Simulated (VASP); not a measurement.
# Si (Fd-3m) in VASP: a series of runs

Runs on Si. Level: PBE. Tasks: single point.

Program: VASP 6.6.1. These are calculated values, not measurements. Logs are shortened: lines on timing, memory, paths and dates and some standing lists are left out, and cuts for length are marked.

## (1) The cell of the first run

The structure is cubic, space group Fd-3m (No. 227). The conventional cell has a = 5.444 Å, b = 5.444 Å, c = 5.444 Å, α = 90.00°, β = 90.00°, γ = 90.00°. Within 3.1 Å of Si (site symmetry -43m) lie 4 Si at 2.36 Å.

## (2) Single point, PBE

Contents of INCAR:

```
SYSTEM = Si
PREC = Accurate
ENCUT = 520
EDIFF = 1E-6
ISMEAR = 0
SIGMA = 0.1
LREAL = .FALSE.
LASPH = .TRUE.
NELM = 100
ALGO = Normal
ISIF = 2
LWAVE = .FALSE.
LCHARG = .FALSE.
GGA = PE
NBANDS = 11
NELECT = 7.5
```

Contents of KPOINTS:

```
regular mesh
0
G
  5 5 5
  0 0 0
```

Contents of POSCAR:

```
Si
1.0
    0.0000000000      2.7218511865      2.7218511865
    2.7218511865      0.0000000000      2.7218511865
    2.7218511865      2.7218511865      0.0000000000
Si
2
Direct
    0.2500000000      0.2500000000      0.2500000000
    0.0000000000      0.0000000000      0.0000000000
```

Potentials or basis: VASP PAW PBE potentials, release 64 (Si).

The run is started by

```sh
$ cat potpaw_PBE.64/Si/POTCAR > POTCAR
$ mpirun -np 1 vasp_std > vasp.out
```

OUTCAR:

```text
SYSTEM = Si
   PREC = Accurate
   ENCUT = 520
   EDIFF = 1E-6
   ISMEAR = 0
   LREAL = .FALSE.
   LASPH = .TRUE.
   NELM = 100
   ISIF = 2
   GGA = PE
   NELECT = 7.5

 ion  position               nearest neighbor table
   1  0.250  0.250  0.250-   2 2.36   2 2.36   2 2.36   2 2.36
   2  0.000  0.000  0.000-   1 2.36   1 2.36   1 2.36   1 2.36

  LATTYP: Found a face centered cubic cell.
 ALAT       =     5.4437023730

  Lattice vectors:

 A1 = (   0.0000000000,   2.7218511865,   2.7218511865)
 A2 = (   2.7218511865,   0.0000000000,   2.7218511865)
 A3 = (   2.7218511865,   2.7218511865,   0.0000000000)

Analysis of symmetry for initial positions (statically):
=====================================================================
 Subroutine PRICEL returns:
 Original cell was already a primitive cell.

 Routine SETGRP: Setting up the symmetry group for a
 face centered cubic supercell.

 Subroutine GETGRP returns: Found 48 space group operations
 (whereof 24 operations were pure point group operations)
 out of a pool of 48 trial point group operations.

The static configuration has the point symmetry T_d .
 The point group associated with its full space group is O_h .

Analysis of symmetry for dynamics (positions and initial velocities):
=====================================================================
 Subroutine PRICEL returns:
 Original cell was already a primitive cell.

 Routine SETGRP: Setting up the symmetry group for a
 face centered cubic supercell.

 Subroutine GETGRP returns: Found 48 space group operations
 (whereof 24 operations were pure point group operations)
 out of a pool of 48 trial point group operations.

The dynamic configuration has the point symmetry T_d .
 The point group associated with its full space group is O_h .

 Subroutine INISYM returns: Found 48 space group operations
 (whereof 24 operations are pure point group operations),
 and found     1 'primitive' translations

----------------------------------------------------------------------------------------

                                     Primitive cell

  volume of cell :      40.3295

  direct lattice vectors                    reciprocal lattice vectors
     0.000000000  2.721851186  2.721851186    -0.183698507  0.183698507  0.183698507
     2.721851186  0.000000000  2.721851186     0.183698507 -0.183698507  0.183698507
     2.721851186  2.721851186  0.000000000     0.183698507  0.183698507 -0.183698507

  length of vectors
     3.849278863  3.849278863  3.849278863     0.318175148  0.318175148  0.318175148
[... 75 lines left out ...]
   TEBEG  =    0.0;   TEEND  =   0.0 temperature during run
   PSTRESS=    0.0 pullay stress
   NELECT =       7.5000    total number of electrons
   NUPDOWN=      -1.0000    fix difference up-down
   EMIN   =  10.00;   EMAX   =-10.00  energy-range for DOS
   EFERMI =   0.00;   METHOD = LEGACY
   ISMEAR =     0;   SIGMA  =   0.10  broadening in eV -4-tet -1-fermi 0-gaus
   EFERMI_NEDOS =   21; number of points for ismear=-14 and -15
   IALGO  =     38    algorithm
   IMIX   =      4    mixing-type and parameters
     AMIX     =   0.40;   BMIX     =  1.00
     AMIX_MAG =   1.60;   BMIX_MAG =  1.00
  volume/ion in A,a.u.               =      20.16       136.08
  Fermi-wavevector in a.u.,A,eV,Ry     =   0.934446  1.765847 11.880462  0.873189
  Thomas-Fermi vector in A             =   2.061252
   LORBIT       =      0    0 simple, 1 ext, 2 COOP (PROOUT), +10 PAW based schemes
   GGA     = PE    functional components
   LHFCALC =     F    Hartree Fock is set to
   AEXX    =    0.0000 exact exchange contribution
   IVDW    =     0    specifies the selected vdW correction
   LEPSILON=     F    determine dielectric tensor
   LRPA    =     F    only Hartree local field effects (RPA)
 non-spin polarized calculation
 Gauss-broadening in eV      SIGMA  =   0.10
  energy-cutoff  :      520.00
  volume of cell :       40.33
 maximum number of plane-waves:      1103
 NGX is ok and might be reduce to    30
   NGX = 15   NGY = 15   NGZ = 15

 number of electron       7.5000001 magnetization

 Free energy of the ion-electron system (eV)
  ---------------------------------------------------
  ext. energy  EPLUGINS =         0.00000000
  ---------------------------------------------------
  free energy    TOTEN  =       -13.34231108 eV

  energy without entropy =      -13.34029252  energy(sigma->0) =      -13.34130180

 E-fermi :   4.7307     XC(G=0):  -9.1689

 val. band max:        4.5998614496   @ k =   0.4000   0.0000   0.0000
 cond. band min:       4.8730243229   @ k =  -0.2000   0.2000   0.0000
 fundamental gap:      0.2731628733
 Fermi energy:         4.7306717260

 k-point     1 :       0.0000    0.0000    0.0000
  band No.  band energies     occupation
      1      -6.1230      2.00000
      2       5.6898      0.00000
      3       5.6898      0.00000
      4       5.6898      0.00000
      5       8.3990      0.00000
      6       8.3990      0.00000
      7       8.3990      0.00000
      8       8.9816      0.00000
      9      13.5682      0.00000
     10      13.5682      0.00000
     11      14.0393      0.00000
[... 113 lines left out ...]
 k-point    10 :      -0.4000    0.4000    0.2000
  band No.  band energies     occupation
      1      -3.0378      2.00000
      2      -0.8219      2.00000
      3       1.8970      2.00000
      4       2.8453      2.00000
      5       9.2639      0.00000
      6       9.6936      0.00000
      7      10.2409      0.00000
      8      13.5955      0.00000
      9      14.2008      0.00000
     10      15.9604      0.00000
     11      19.0227      0.00000

------------------------ aborting loop because EDIFF is reached ----------------------------------------

  FORCE on cell =-STRESS in cart. coord.  units (eV):
  Direction    XX          YY          ZZ          XY          YZ          ZX
  --------------------------------------------------------------------------------------
  -------------------------------------------------------------------------------------
  Total       -4.4227009     -4.4227009     -4.4227009      0.0000000      0.0000000      0.0000000
  in kB     -175.7013218   -175.7013218   -175.7013218      0.0000000      0.0000000      0.0000000
  external PRESSURE =    -175.7013218 kB  Pullay stress =       0.0000000 kB

 VOLUME and BASIS-vectors are now :
 -----------------------------------------------------------------------------
  energy-cutoff  :      520.00
  volume of cell :       40.33
      direct lattice vectors                 reciprocal lattice vectors
     0.000000000  2.721851186  2.721851186    -0.183698507  0.183698507  0.183698507
     2.721851186  0.000000000  2.721851186     0.183698507 -0.183698507  0.183698507
     2.721851186  2.721851186  0.000000000     0.183698507  0.183698507 -0.183698507

 POSITION                                       TOTAL-FORCE (eV/Angst)
 -----------------------------------------------------------------------------------
      1.36093      1.36093      1.36093        -0.000000     -0.000000     -0.000000
      0.00000      0.00000      0.00000         0.000000      0.000000      0.000000
 -----------------------------------------------------------------------------------
    total drift:                               -0.000000     -0.000000     -0.000000

  FREE ENERGIE OF THE ION-ELECTRON SYSTEM (eV)
  ---------------------------------------------------
  free  energy   TOTEN  =       -13.3423110753 eV

  energy  without entropy=      -13.3402925210  energy(sigma->0) =      -13.34130180
```

stdout:

```text
POSCAR found type information on POSCAR Si
 POSCAR found :  1 types and       2 ions
 scaLAPACK will be used
 LDA part: xc-table for (Slater+PW92), standard interpolation
 POSCAR, INCAR and KPOINTS ok, starting setup
 FFT: planning ... GRIDC
 FFT: planning ... GRID_SOFT
 FFT: planning ... GRID
 WAVECAR not read
 entering main loop
 the old and the new charge density differ
 old charge density:     8.00000 new    7.50000
    0.443E+00
```

Wall time 9.2 s (1 thread of Intel Xeon 6975P-C, shared host); peak memory 0.15 GiB.

What came out:

```yaml
Free_energy: -13.3423 eV
```

Caveat: the k points lie up to 0.40 Å⁻¹ apart; the cell carries a net charge on a neutralising background, which shifts energy and pressure; the cell is charged against a uniform background, so pressure and absolute levels hang on convention.

[end of part 1 of 2]
